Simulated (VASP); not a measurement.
# As2Ru in VASP: further runs, part 2 of 2

VASP 6.6.1.

**3. Single point, PBE**

INCAR reads:

```
PREC = Accurate
ENCUT = 400
EDIFF = 1E-7
ISMEAR = 1
SIGMA = 0.1
LREAL = F
LASPH = T
NELM = 120
ALGO = Normal
ISIF = 2
LWAVE = F
LCHARG = F
LDIPOL = T
IDIPOL = 3
DIPOL = 0.5 0.5 0.500
GGA = PE
NBANDS = 53
LVHAR = T
LVACPOTAV = T
```

KPOINTS reads:

```
Automatic mesh
0
Gamma
  7 4 1
```

POSCAR reads:

```
As2Ru
1.0
    2.9685000000      0.0000000000      0.0000000000
    0.0000000000      5.4279000000      0.0000000000
    0.0000000000      0.0000000000     19.8331311200
As Ru
6 3
Direct
    0.5000000000      0.6700000000      0.3025240928
    0.5000000000      0.3300000000      0.3857046612
    0.0000000000      0.8300000000      0.4584097158
    0.0000000000      0.1700000000      0.5415902842
    0.5000000000      0.6700000000      0.6142953388
    0.5000000000      0.3300000000      0.6974759072
    0.0000000000      0.0000000000      0.3441143770
    0.5000000000      0.5000000000      0.5000000000
    0.0000000000      0.0000000000      0.6558856230
```

Potentials or basis: VASP PAW PBE potentials, release 64 (As, Ru_pv).

The run is started by

```
cat potpaw_PBE.64/As/POTCAR potpaw_PBE.64/Ru_pv/POTCAR > POTCAR
mpirun -np 1 vasp_std > vasp.out
```

OUTCAR:

```text
PREC = Accurate
   ENCUT = 400
   EDIFF = 1E-7
   ISMEAR = 1
   LREAL = F
   LASPH = T
   NELM = 120
   ISIF = 2
   GGA = PE

 Found     12 irreducible k-points:

 Following reciprocal coordinates:
            Coordinates               Weight
  0.000000  0.000000  0.000000      1.000000
  0.142857  0.000000  0.000000      2.000000
  0.285714  0.000000  0.000000      2.000000
  0.428571  0.000000  0.000000      2.000000
  0.000000  0.250000  0.000000      2.000000
  0.142857  0.250000  0.000000      4.000000
   k-points           NKPTS =     12   k-points in BZ     NKDIM =     12   number of bands    NBANDS=     53
   number of dos      NEDOS =    301   number of ions     NIONS =      9
   total plane-waves  NPLWV = 100800
   dimension x,y,z NGX =    20 NGY =   36 NGZ =  140
   dimension x,y,z NGXF=    40 NGYF=   72 NGZF=  280
   ions per type =               6   3
   NGX,Y,Z   is equivalent  to a cutoff of  11.20, 11.03, 11.74 a.u.
   NGXF,Y,Z  is equivalent  to a cutoff of  22.40, 22.05, 23.47 a.u.
 SYSTEM =  unknown system
   PREC   = accura    normal or accurate (medium, high low for compatibility)
   ISTART =      0    job   : 0-new  1-cont  2-samecut
   ICHARG =      2    charge: 1-file 2-atom 10-const
   ISPIN  =      1    spin polarized calculation?
   LNONCOLLINEAR =      F non collinear calculations
   LSORBIT =      F    spin-orbit coupling
   LASPH  =      T    aspherical Exc in radial PAW
   ENCUT  =  400.0 eV  29.40 Ry    5.42 a.u.   4.84  8.85 32.34*2*pi/ulx,y,z
   NELM   =    120;   NELMIN=  2; NELMDL= -5     # of ELM steps
   EDIFF  = 0.1E-06   stopping-criterion for ELM
   LREAL  =      F    real-space projection
   EDIFFG = 0.1E-05   stopping-criterion for IOM
   NSW    =      0    number of steps for IOM
   IBRION =     -1    ionic relax: 0-MD 1-quasi-New 2-CG
   NFREE  =      0    steps in history (QN), initial steepest desc. (CG)
   ISIF   =      2    stress and relaxation
   ISYM   =      2    0-nonsym 1-usesym 2-fastsym
   POTIM  = 0.5000    time-step for ionic-motion
   TEBEG  =    0.0;   TEEND  =   0.0 temperature during run
   PSTRESS=    0.0 pullay stress
   NELECT =      72.0000    total number of electrons
   NUPDOWN=      -1.0000    fix difference up-down
   EMIN   =  10.00;   EMAX   =-10.00  energy-range for DOS
   EFERMI =   0.00;   METHOD = LEGACY
   ISMEAR =     1;   SIGMA  =   0.10  broadening in eV -4-tet -1-fermi 0-gaus
   EFERMI_NEDOS =   21; number of points for ismear=-14 and -15
   IALGO  =     38    algorithm
   IMIX   =      4    mixing-type and parameters
     AMIX     =   0.40;   BMIX     =  1.00
     AMIX_MAG =   1.60;   BMIX_MAG =  1.00
  volume/ion in A,a.u.               =      35.51       239.62
  Fermi-wavevector in a.u.,A,eV,Ry     =   0.996167  1.882483 13.501731  0.992349
  Thomas-Fermi vector in A             =   2.128237
   LORBIT       =      0    0 simple, 1 ext, 2 COOP (PROOUT), +10 PAW based schemes
   GGA     = PE    functional components
   LHFCALC =     F    Hartree Fock is set to
   AEXX    =    0.0000 exact exchange contribution
   IVDW    =     0    specifies the selected vdW correction
   LEPSILON=     F    determine dielectric tensor
   LRPA    =     F    only Hartree local field effects (RPA)
 non-spin polarized calculation
 Methfessel and Paxton  Order N= 1 SIGMA  =   0.10
  energy-cutoff  :      400.00
  volume of cell :      319.57
 maximum number of plane-waves:      5835
 NGX is ok and might be reduce to    20
   NGX =  9   NGY = 17   NGZ = 65

 dipolmoment           0.000000      0.000000     -0.000000 electrons x Angstroem

 number of electron      71.9999967 magnetization

 dipolmoment           0.000000      0.000000      0.000000 electrons x Angstroem

 Free energy of the ion-electron system (eV)
  ---------------------------------------------------
  ext. energy  EPLUGINS =         0.00000000
  ---------------------------------------------------
  free energy    TOTEN  =       -56.10394524 eV

  energy without entropy =      -56.10487201  energy(sigma->0) =      -56.10425416

 E-fermi :   1.3107     XC(G=0):  -6.3369

 val. band max:        1.2816128690   @ k =   0.4286   0.5000   0.0000
 cond. band min:       1.3239673918   @ k =   0.1429   0.5000   0.0000
 fundamental gap:      0.0423545228
 Fermi energy:         1.3107012766

 k-point     1 :       0.0000    0.0000    0.0000
  band No.  band energies     occupation
      1     -41.5495      2.00000
      2     -41.4552      2.00000
      3     -41.2618      2.00000
      4     -41.2617      2.00000
      5     -41.1933      2.00000
      6     -41.1235      2.00000
[... 40 lines left out ...]
     47       6.0686      0.00000
     48       6.3527      0.00000

 k-point     2 :       0.1429    0.0000    0.0000
  band No.  band energies     occupation
      1     -41.5440      2.00000
      2     -41.4968      2.00000
      3     -41.2563      2.00000
      4     -41.2563      2.00000
      5     -41.1894      2.00000
      6     -41.1648      2.00000
[... 40 lines left out ...]
     47       5.7591      0.00000
     48       5.8779      0.00000

 k-point     3 :       0.2857    0.0000    0.0000
  band No.  band energies     occupation
      1     -41.5893      2.00000
      2     -41.5313      2.00000
      3     -41.2566      2.00000
      4     -41.2565      2.00000
      5     -41.2438      2.00000
      6     -41.2438      2.00000
[... 40 lines left out ...]
     47       5.2952      0.00000
     48       6.1072      0.00000

 k-point     4 :       0.4286    0.0000    0.0000
  band No.  band energies     occupation
      1     -41.6625      2.00000
      2     -41.5211      2.00000
      3     -41.3293      2.00000
      4     -41.3292      2.00000
      5     -41.2338      2.00000
      6     -41.2337      2.00000
[... 40 lines left out ...]
     47       5.7668      0.00000
     48       6.0089      0.00000

 k-point     5 :       0.0000    0.2500    0.0000
  band No.  band energies     occupation
      1     -41.5498      2.00000
      2     -41.4555      2.00000
      3     -41.2621      2.00000
      4     -41.2619      2.00000
      5     -41.1934      2.00000
      6     -41.1238      2.00000
[... 40 lines left out ...]
     47       6.3612      0.00000
     48       6.6602      0.00000

 k-point     6 :       0.1429    0.2500    0.0000
  band No.  band energies     occupation
      1     -41.5440      2.00000
      2     -41.4968      2.00000
      3     -41.2564      2.00000
      4     -41.2563      2.00000
      5     -41.1894      2.00000
      6     -41.1648      2.00000
[... 40 lines left out ...]
     47       5.3478      0.00000
     48       5.4630      0.00000

 [... further k-points ...]

 [bands above 48 left out]

------------------------ aborting loop because EDIFF is reached ----------------------------------------

  FORCE on cell =-STRESS in cart. coord.  units (eV):
  Direction    XX          YY          ZZ          XY          YZ          ZX
  --------------------------------------------------------------------------------------
  -------------------------------------------------------------------------------------
  Total        3.3767185      3.2005750     -0.3734430      0.0000000      2.0481007      0.0000000
  in kB       16.9295440     16.0464296     -1.8722967      0.0000000     10.2683749      0.0000000
  external PRESSURE =      10.3678923 kB  Pullay stress =       0.0000000 kB

 VOLUME and BASIS-vectors are now :
 -----------------------------------------------------------------------------
  energy-cutoff  :      400.00
  volume of cell :      319.57
      direct lattice vectors                 reciprocal lattice vectors
     2.968500000  0.000000000  0.000000000     0.336870473  0.000000000  0.000000000
     0.000000000  5.427900000  0.000000000     0.000000000  0.184233313  0.000000000
     0.000000000  0.000000000 19.833131120     0.000000000  0.000000000  0.050420682

 POSITION                                       TOTAL-FORCE (eV/Angst)
 -----------------------------------------------------------------------------------
      1.48425      3.63669      6.00000         0.000000      0.062727     -0.824644
      1.48425      1.79121      7.64973         0.000000      0.118758     -0.386798
      0.00000      4.50516      9.09170        -0.000000      0.000028     -1.097757
      0.00000      0.92274     10.74143         0.000000     -0.000028      1.097757
      1.48425      3.63669     12.18340        -0.000000     -0.118758      0.386798
      1.48425      1.79121     13.83313        -0.000000     -0.062727      0.824644
      0.00000      0.00000      6.82487         0.000000     -0.498286      1.634420
      1.48425      2.71395      9.91657         0.000000     -0.000000      0.000000
      0.00000      0.00000     13.00827         0.000000      0.498286     -1.634420
 -----------------------------------------------------------------------------------
    total drift:                               -0.000000     -0.000000      0.000000

  FREE ENERGIE OF THE ION-ELECTRON SYSTEM (eV)
  ---------------------------------------------------
  free  energy   TOTEN  =       -56.1039452375 eV

  energy  without entropy=      -56.1048720072  energy(sigma->0) =      -56.10425416

 vacuum level on the upper side and lower side of the slab         6.204         6.204
```

Wall time 2.4 min (1 thread of AMD EPYC 9R45 (Zen 5), shared host); peak memory 0.32 GiB.

The run converged, but some of its settings lie outside the range that counts as converged, so its numbers aren't taken as properties of the slab.

Results:

- Free energy: -56.1039 eV
- Largest force: 1.709 eV/Å
- Band gap on the k mesh: none (metal or under the smearing width)
- Work function of the upper face: 4.89 eV
- Work function of the lower face: 4.89 eV

**4. Single point, PBE**

This run uses another cell than the first one, of 28.35 Å³/atom, 0.798 times its volume.

INCAR is that of step 3.

KPOINTS reads:

```
Automatic mesh
0
Gamma
  11 6 1
```

POSCAR reads:

```
As2Ru
1.0
    2.9685000000      0.0000000000      0.0000000000
    0.0000000000      5.4279000000      0.0000000000
    0.0000000000      0.0000000000     15.8331311200
As Ru
6 3
Direct
    0.5000000000      0.6700000000      0.2526348054
    0.5000000000      0.3300000000      0.3568296806
    0.0000000000      0.8300000000      0.4479025624
    0.0000000000      0.1700000000      0.5520974376
    0.5000000000      0.6700000000      0.6431703194
    0.5000000000      0.3300000000      0.7473651946
    0.0000000000      0.0000000000      0.3047322430
    0.5000000000      0.5000000000      0.5000000000
    0.0000000000      0.0000000000      0.6952677570
```

The run is started by

```
cat potpaw_PBE.64/As/POTCAR potpaw_PBE.64/Ru_pv/POTCAR > POTCAR
mpirun -np 1 vasp_std > vasp.out
```

Run time: 3 min. Hardware: 1 thread of AMD EPYC 9R45 (Zen 5), shared host; peak memory 0.32 GiB.

These settings aren't checked as converged: the numbers below hold their error.

What came out:

```yaml
Free_energy: -56.1034 eV
Largest_force: 1.757 eV/Å
Band_gap_on_the_k_mesh: none (metal or under the smearing width)
```

**5. Single point, PBE**

Changes to INCAR since step 4:

```diff
@@ -1,3 +1,3 @@
 PREC = Accurate
-ENCUT = 400
+ENCUT = 250
 EDIFF = 1E-7
```

KPOINTS reads:

```
Automatic mesh
0
Gamma
  14 8 1
```

POSCAR reads:

```
As2Ru
1.0
    2.9685000000      0.0000000000      0.0000000000
    0.0000000000      5.4279000000      0.0000000000
    0.0000000000      0.0000000000     19.8331311200
As Ru
6 3
Direct
    0.5000000000      0.6700000000      0.3025240928
    0.5000000000      0.3300000000      0.3857046612
    0.0000000000      0.8300000000      0.4584097158
    0.0000000000      0.1700000000      0.5415902842
    0.5000000000      0.6700000000      0.6142953388
    0.5000000000      0.3300000000      0.6974759072
    0.0000000000      0.0000000000      0.3441143770
    0.5000000000      0.5000000000      0.5000000000
    0.0000000000      0.0000000000      0.6558856230
```

The run is started by

```
cat potpaw_PBE.64/As/POTCAR potpaw_PBE.64/Ru_pv/POTCAR > POTCAR
mpirun -np 1 vasp_std > vasp.out
```

Wall time 3.7 min (1 thread of AMD EPYC 9R45 (Zen 5), shared host); peak memory 0.27 GiB.

The run converged, but some of its settings lie outside the range that counts as converged, so its numbers aren't taken as properties of the slab.

What came out:

```yaml
Free_energy: -56.0759 eV
Largest_force: 1.761 eV/Å
Band_gap_on_the_k_mesh: none (metal or under the smearing width)
Work_function_of_the_upper_face: 4.88 eV
Work_function_of_the_lower_face: 4.88 eV
```

Caveat: the cutoff is under 1.25 times the usual one of these potentials, so pressure, stress and relaxed cells hold a basis-set (Pulay) error.
